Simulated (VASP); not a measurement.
# WS2 (Tungstenite) with PBE + D3(BJ): from relaxation to properties, part 4 of 9

How well does PBE + D3(BJ) reproduce what experiment finds for WS2 (Tungstenite)? The cell is relaxed first, and properties follow on it. The start is a cell from a database of measured crystal structures.

VASP 6.6.1, plane waves and PAW; the level of theory is named at each step.

So far, gap on the k-mesh (eV): step 2 (relaxing cell and atoms (PBE + D3(BJ))) 1.01; step 6 (density of states (PBE + D3(BJ))) 0.973. The relaxed cell has a = 3.149, c = 12.115 Å (conventional setting).

## (7) Zone-centre phonons (PBE + D3(BJ))

Level of this step: PBE with D3(BJ); plane waves and PAW (W, S) (VASP).

Zone-centre modes test whether the atoms sit at a minimum within this cell. IBRION = 6 takes the force constants from differences of forces between displaced cells, so the forces must be tight.

The input, INCAR:

```
SYSTEM = WS2
PREC = Accurate
ENCUT = 400
EDIFF = 1E-08
NELM = 100
ISMEAR = 0
SIGMA = 0.05
LREAL = .FALSE.
ALGO = Normal
GGA = PE
IVDW = 12
NBANDS = 24
LASPH = .TRUE.
LORBIT = 11
LWAVE = .FALSE.
LCHARG = .FALSE.
KPAR = 4
IBRION = 6
NFREE = 2
POTIM = 0.015
ISIF = 2
NSW = 1
```

The input, POSCAR:

```
WS2
1.0
    3.1486605179      0.0000000000      0.0000000000
   -1.5743302589      2.7268199963      0.0000000000
    0.0000000000      0.0000000000     12.1150909766
W S
2 4
Direct
    0.3333333333      0.6666666667      0.2500000000
    0.6666666667      0.3333333333      0.7500000000
    0.3333333333      0.6666666667      0.6200982082
    0.6666666667      0.3333333333      0.1200982082
    0.3333333333      0.6666666667      0.8799017918
    0.6666666667      0.3333333333      0.3799017918
```

The input, KPOINTS:

```
Automatic mesh
0
Gamma
16 16 4
0 0 0
```

The projector-augmented-wave data sets are W and S (PBE family, release 64).

Started as:

```console
mpirun -np 4 vasp_std
```

What it wrote:

```text
[... set-up lines as in an earlier step ...]
 entering main loop
       N       E                     dE             d eps       ncg     rms          rms(c)
DAV:   1     0.156587901210E+03    0.15659E+03   -0.14130E+04  4320   0.108E+03
DAV:   2    -0.381490889104E+02   -0.19474E+03   -0.18704E+03  6016   0.254E+02
DAV:   3    -0.498181504871E+02   -0.11669E+02   -0.11591E+02  5792   0.623E+01
DAV:   4    -0.500687372942E+02   -0.25059E+00   -0.24996E+00  5760   0.101E+01
DAV:   5    -0.500756912618E+02   -0.69540E-02   -0.69488E-02  5936   0.144E+00    0.404E+01
DAV:   6    -0.476959993122E+02    0.23797E+01   -0.10920E+01  6328   0.164E+01    0.184E+01
DAV:   7    -0.474130831085E+02    0.28292E+00   -0.35576E+00  5736   0.107E+01    0.914E+00
DAV:   8    -0.472822408133E+02    0.13084E+00   -0.48026E-01  6016   0.440E+00    0.136E+00
DAV:   9    -0.472777741697E+02    0.44666E-02   -0.67616E-02  5968   0.144E+00    0.584E-01
DAV:  10    -0.472760763264E+02    0.16978E-02   -0.16183E-02  6128   0.722E-01    0.338E-01
DAV:  11    -0.472760400740E+02    0.36252E-04   -0.17481E-03  6000   0.254E-01    0.109E-01
DAV:  12    -0.472760542115E+02   -0.14138E-04   -0.39333E-04  6000   0.123E-01    0.543E-02
DAV:  13    -0.472760610560E+02   -0.68445E-05   -0.24558E-05  5872   0.296E-02    0.163E-02
DAV:  14    -0.472760605548E+02    0.50123E-06   -0.22726E-06  6016   0.803E-03    0.301E-03
DAV:  15    -0.472760608864E+02   -0.33158E-06   -0.47531E-07  6072   0.436E-03    0.401E-03
DAV:  16    -0.472760609659E+02   -0.79523E-07   -0.77058E-08  5536   0.173E-03    0.509E-04
DAV:  17    -0.472760609326E+02    0.33280E-07   -0.39705E-08  5512   0.109E-03    0.284E-04
DAV:  18    -0.472760609276E+02    0.50100E-08   -0.39298E-09  3672   0.461E-04
   1 F= -.49902224E+02 E0= -.49902224E+02  d E =-.113071E-12
 Found     4 degrees of freedom:
 Finite differences POTIM= 0.01500 DOF=   4
 bond charge predicted
       N       E                     dE             d eps       ncg     rms          rms(c)
DAV:   1    -0.472734700955E+02    0.25908E-02   -0.56299E-01 18720   0.347E+00    0.155E-01
DAV:   2    -0.472737186220E+02   -0.24853E-03   -0.46643E-03 25448   0.375E-01    0.918E-02
DAV:   3    -0.472736250268E+02    0.93595E-04   -0.13838E-04 22336   0.613E-02    0.466E-02
DAV:   4    -0.472735953387E+02    0.29688E-04   -0.69003E-05 24616   0.416E-02    0.693E-03
DAV:   5    -0.472735952469E+02    0.91833E-07   -0.12626E-06 23744   0.666E-03    0.376E-03
DAV:   6    -0.472735952066E+02    0.40257E-07   -0.27037E-07 24864   0.272E-03    0.614E-04
DAV:   7    -0.472735952081E+02   -0.14261E-08   -0.81768E-09 17016   0.599E-04
   2 F= -.49899759E+02 E0= -.49899759E+02  d E =-.348182E-13
[...]
3 F= -.49899759E+02 E0= -.49899759E+02  d E =-.151867E-13
[...]
4 F= -.49898488E+02 E0= -.49898488E+02  d E =-.931130E-13
[...]
5 F= -.49898488E+02 E0= -.49898488E+02  d E =-.939626E-13
[...]
6 F= -.49901027E+02 E0= -.49901027E+02  d E =-.322722E-13
[...]
7 F= -.49901027E+02 E0= -.49901027E+02  d E =-.188190E-13
[...]
8 F= -.49900112E+02 E0= -.49900112E+02  d E =-.402967E-12
 Finite differences progress:
  Degree of freedom:   4/  4
  Displacement:        1/  2
  Total:               7/  8
 bond charge predicted
       N       E                     dE             d eps       ncg     rms          rms(c)
DAV:   1    -0.472706839041E+02    0.34187E-02   -0.90758E-01  5344   0.436E+00    0.605E-01
DAV:   2    -0.472738879029E+02   -0.32040E-02   -0.39227E-02  7128   0.130E+00    0.515E-01
DAV:   3    -0.472738574593E+02    0.30444E-04   -0.63652E-04  6392   0.155E-01    0.392E-01
DAV:   4    -0.472737926212E+02    0.64838E-04   -0.92898E-04  6784   0.153E-01    0.726E-02
DAV:   5    -0.472737589295E+02    0.33692E-04   -0.15321E-04  6488   0.787E-02    0.296E-02
DAV:   6    -0.472737548241E+02    0.41054E-05   -0.21602E-05  7848   0.257E-02    0.235E-02
DAV:   7    -0.472737514225E+02    0.34016E-05   -0.83695E-06  6656   0.176E-02    0.166E-02
DAV:   8    -0.472737510251E+02    0.39746E-06   -0.40948E-06  7128   0.110E-02    0.575E-03
DAV:   9    -0.472737511109E+02   -0.85788E-07   -0.50686E-07  7408   0.388E-03    0.273E-03
DAV:  10    -0.472737511032E+02    0.76388E-08   -0.58419E-08  6816   0.159E-03
   9 F= -.49900073E+02 E0= -.49900073E+02  d E =-.234925E-13
 Finite differences progress:
  Degree of freedom:   4/  4
  Displacement:        2/  2
  Total:               8/  8
```

It took 7.5 min on 4 MPI ranks of Intel Xeon 6975P-C (Granite Rapids), shared host; peak memory 4.7 GiB; 24 min of CPU time.

OUTCAR, selected parts (step 7):

```text
   k-points           NKPTS =     90   k-points in BZ     NKDIM =     90   number of bands    NBANDS=     24

   NELECT =      36.0000    total number of electrons

 Edisp (eV)   -2.62601

 E-fermi :   6.8951

 k-point     1 :       0.0000    0.0000    0.0000
  band No.  band energies     occupation
    ...
     14       4.5141      2.00000
     15       4.5141      2.00000
     16       5.2885      2.00000
     17       5.3656      2.00000
     18       6.6666      2.00000
     19       8.9463      0.00000
     20       8.9463      0.00000
     21       8.9686      0.00000
     22       8.9686      0.00000
     23       8.9899      0.00000
    ...

 Edisp (eV)   -2.62632

  Total      -0.17101    -0.17101    -0.42673    -0.00000     0.00000    -0.00000
  in kB      -2.63405    -2.63405    -6.57288    -0.00000     0.00000    -0.00000
  external pressure =       -3.95 kB  Pullay stress =        0.00 kB

 POSITION                                       TOTAL-FORCE (eV/Angst)
 -----------------------------------------------------------------------------------
     -0.00000      1.81788      3.02877        -0.000000      0.000000     -0.000652
      1.57433      0.90894      9.08632         0.000000      0.000000     -0.242875
     -0.00000      1.81788      7.49755         0.000000     -0.000000      0.281423
      1.57433      0.90894      1.45500         0.000000     -0.000000      0.001672
     -0.00000      1.81788     10.66009        -0.000000      0.000000     -0.030724
      1.57433      0.90894      4.60254         0.000000      0.000000     -0.008845
 -----------------------------------------------------------------------------------
    total drift:                               -0.000000     -0.000000      0.000096

  FREE ENERGIE OF THE ION-ELECTRON SYSTEM (eV)
  ---------------------------------------------------
  free  energy   TOTEN  =       -49.9000730568 eV

  energy  without entropy=      -49.9000730568  energy(sigma->0) =      -49.90007306

 Eigenvectors and eigenvalues of the dynamical matrix
 ----------------------------------------------------

   1 f  =   13.229882 THz    83.125798 2PiTHz  441.301350 cm-1    54.714370 meV
             X         Y         Z           dx          dy          dz
     -0.000000  1.817880  3.028773    -0.000000   -0.000000   -0.348517
      1.574330  0.908940  9.086318    -0.000000   -0.000000    0.348517
     -0.000000  1.817880  7.512546     0.000000    0.000000   -0.435049
      1.574330  0.908940  1.455001     0.000000    0.000000    0.435049
     -0.000000  1.817880 10.660090     0.000000    0.000000   -0.435049
      1.574330  0.908940  4.602545     0.000000    0.000000    0.435049

   2 f  =   13.032380 THz    81.884860 2PiTHz  434.713411 cm-1    53.897570 meV
             X         Y         Z           dx          dy          dz
     -0.000000  1.817880  3.028773     0.000000    0.000000    0.359580
      1.574330  0.908940  9.086318    -0.000000   -0.000000    0.359580
     -0.000000  1.817880  7.512546     0.000000    0.000000   -0.430524
      1.574330  0.908940  1.455001    -0.000000   -0.000000   -0.430524
     -0.000000  1.817880 10.660090     0.000000    0.000000   -0.430524
      1.574330  0.908940  4.602545    -0.000000   -0.000000   -0.430524

   3 f  =   12.755216 THz    80.143384 2PiTHz  425.468200 cm-1    52.751310 meV
             X         Y         Z           dx          dy          dz
     -0.000000  1.817880  3.028773     0.000000    0.000000   -0.000000
      1.574330  0.908940  9.086318    -0.000000    0.000000    0.000000
     -0.000000  1.817880  7.512546     0.000000   -0.000000   -0.500000
      1.574330  0.908940  1.455001    -0.000000   -0.000000   -0.500000
     -0.000000  1.817880 10.660090     0.000000   -0.000000    0.500000
      1.574330  0.908940  4.602545    -0.000000    0.000000    0.500000

   4 f  =   12.486479 THz    78.454863 2PiTHz  416.504114 cm-1    51.639905 meV
             X         Y         Z           dx          dy          dz
[...]
1.574330  0.908940  1.455001     0.417838    0.103761   -0.000000
     -0.000000  1.817880 10.660090     0.417838    0.103761   -0.000000
      1.574330  0.908940  4.602545     0.417838    0.103761    0.000000

   8 f  =   10.602422 THz    66.616981 2PiTHz  353.658723 cm-1    43.848073 meV
             X         Y         Z           dx          dy          dz
     -0.000000  1.817880  3.028773    -0.086659    0.348969    0.000000
      1.574330  0.908940  9.086318    -0.086659    0.348969   -0.000000
     -0.000000  1.817880  7.512546     0.103761   -0.417838   -0.000000
      1.574330  0.908940  1.455001     0.103761   -0.417838    0.000000
     -0.000000  1.817880 10.660090     0.103761   -0.417838   -0.000000
      1.574330  0.908940  4.602545     0.103761   -0.417838    0.000000

   9 f  =    8.908171 THz    55.971690 2PiTHz  297.144604 cm-1    36.841219 meV
             X         Y         Z           dx          dy          dz
     -0.000000  1.817880  3.028773     0.000000    0.000000    0.000000
      1.574330  0.908940  9.086318     0.000000    0.000000   -0.000000
     -0.000000  1.817880  7.512546    -0.485263   -0.120500    0.000000
      1.574330  0.908940  1.455001    -0.485263   -0.120500   -0.000000
     -0.000000  1.817880 10.660090     0.485263    0.120500   -0.000000
      1.574330  0.908940  4.602545     0.485263    0.120500    0.000000

  10 f  =    8.908171 THz    55.971690 2PiTHz  297.144604 cm-1    36.841219 meV
             X         Y         Z           dx          dy          dz
     -0.000000  1.817880  3.028773     0.000000    0.000000    0.000000
      1.574330  0.908940  9.086318    -0.000000    0.000000    0.000000
     -0.000000  1.817880  7.512546    -0.120500    0.485263    0.000000
      1.574330  0.908940  1.455001    -0.120500    0.485263    0.000000
     -0.000000  1.817880 10.660090     0.120500   -0.485263    0.000000
      1.574330  0.908940  4.602545     0.120500   -0.485263    0.000000

  11 f  =    8.813241 THz    55.375229 2PiTHz  293.978093 cm-1    36.448622 meV
             X         Y         Z           dx          dy          dz
     -0.000000  1.817880  3.028773    -0.000000   -0.000000   -0.000000
      1.574330  0.908940  9.086318     0.000000    0.000000    0.000000
     -0.000000  1.817880  7.512546    -0.485263   -0.120499   -0.000000
      1.574330  0.908940  1.455001     0.485263    0.120499    0.000000
     -0.000000  1.817880 10.660090     0.485263    0.120499    0.000000
      1.574330  0.908940  4.602545    -0.485263   -0.120499   -0.000000

  12 f  =    8.813241 THz    55.375229 2PiTHz  293.978093 cm-1    36.448622 meV
             X         Y         Z           dx          dy          dz
     -0.000000  1.817880  3.028773    -0.000000    0.000000    0.000000
      1.574330  0.908940  9.086318     0.000000    0.000000    0.000000
     -0.000000  1.817880  7.512546     0.120499   -0.485263    0.000000
      1.574330  0.908940  1.455001    -0.120499    0.485263    0.000000
     -0.000000  1.817880 10.660090    -0.120499    0.485263    0.000000
      1.574330  0.908940  4.602545     0.120499   -0.485263    0.000000

  13 f  =    1.557490 THz     9.786000 2PiTHz   51.952284 cm-1     6.441259 meV
             X         Y         Z           dx          dy          dz
     -0.000000  1.817880  3.028773    -0.000000   -0.000000    0.615253
      1.574330  0.908940  9.086318     0.000000   -0.000000   -0.615253
     -0.000000  1.817880  7.512546     0.000000   -0.000000   -0.246439
      1.574330  0.908940  1.455001    -0.000000   -0.000000    0.246439
     -0.000000  1.817880 10.660090     0.000000   -0.000000   -0.246439
      1.574330  0.908940  4.602545    -0.000000   -0.000000    0.246439
    [... 42 further lines ...]
      1.574330  0.908940  1.455001     0.241922   -0.078219   -0.000000
     -0.000000  1.817880 10.660090     0.241922   -0.078219   -0.000000
      1.574330  0.908940  4.602545     0.241922   -0.078219   -0.000000

 ELASTIC MODULI CONTR FROM IONIC RELAXATION (kBar)
 Direction    XX          YY          ZZ          XY          YZ          ZX
 --------------------------------------------------------------------------------
 XX        -487.6694   -323.9547  -1036.8874     -0.0000      0.0000      0.0000
 YY        -323.9547   -487.6694  -1036.8874     -0.0000      0.0000     -0.0000
 ZZ       -1036.8874  -1036.8874  -2649.3432     -0.0000      0.0000      0.0000
 XY          -0.0000     -0.0000     -0.0000    -81.8573      0.0000     -0.0000
 YZ           0.0000      0.0000      0.0000      0.0000  -1418.5876     -0.0000
 ZX          -0.0000      0.0000      0.0000      0.0000     -0.0000  -1418.5870
 --------------------------------------------------------------------------------

[... 7 parts as in an earlier step ...]

[... 9 further parts left out ...]
```

The last energy, forces, stress and levels in OUTCAR belong to the last displaced cell, not to the cell of POSCAR.

This step gave:

```
bands                     : 24
irreducible k-points      : 90
pressure of the cell      : 0.01362 GPa
largest force of the cell : 0.001826 eV/Å
```

Transverse limit, no LO-TO splitting. Modes at Γ, with each element's share of the kinetic energy:

```csv
mode,frequency (cm⁻¹),symmetry,W %,S %
1,0.0,acoustic,74,26
2,0.0,acoustic,74,26
3,0.0,acoustic,74,26
4,29.7,E2g,75,25
5,29.7,E2g,75,25
6,52.0,Bg,76,24
7,294.0,E2u,0,100
8,294.0,E2u,0,100
9,297.1,E1g,0,100
10,297.1,E1g,0,100
11,353.7,E1u,26,74
12,353.7,E1u,26,74
13,353.9,E2g,25,75
14,353.9,E2g,25,75
15,416.5,Bu,0,100
16,425.5,A1g,0,100
17,434.7,A2u,26,74
18,441.3,Bg,24,76
```

Displacements in mode 4 (29.7 cm⁻¹), the largest set to 1:
```
W1  -0.25  1.00  0.00
W2   0.25 -1.00  0.00
S3   0.25 -0.99  0.00
S4  -0.25  0.99  0.00
S5   0.25 -0.99  0.00
S6  -0.25  0.99  0.00
```

Displacements in mode 16 (425.5 cm⁻¹), the largest set to 1:
```
W1   0.00  0.00  0.00
W2   0.00  0.00  0.00
S3   0.00  0.00 -1.00
S4   0.00  0.00 -1.00
S5   0.00  0.00  1.00
S6   0.00  0.00  1.00
```

The three acoustic modes come out at zero, and all others are real. By the characters of their eigenvectors the optical modes sort into (cm⁻¹) Raman active: E2g 30, E1g 297, E2g 354, A1g 425; infrared active: E1u 354, A2u 435; silent: Bg 52, E2u 294, Bu 417, Bg 441. B labels carry no number here, since it depends on the setting of the axes. With a centre of inversion no mode is active in both.

(Part 4 of 9 ends here.)

[Lines on the potential files, build, host, timing and source positions are cut from VASP's logs without a mark.]

[Logs are printed without paths, hosts, clocks, repeated set-up lines and the standing remarks that a program may print on its own settings, such as how far it seeks lower states.]

[Hosts, paths, dates, database ids (printed as entryN), source tags and the programs' standing remarks are cut or masked in the printed files.]

[A measured line is paired with the nearest computed mode of its activity, which favours agreement.]

[In band tables of VASP the shares of atoms and orbitals are scaled to a sum of 1 inside the atoms' spheres.]
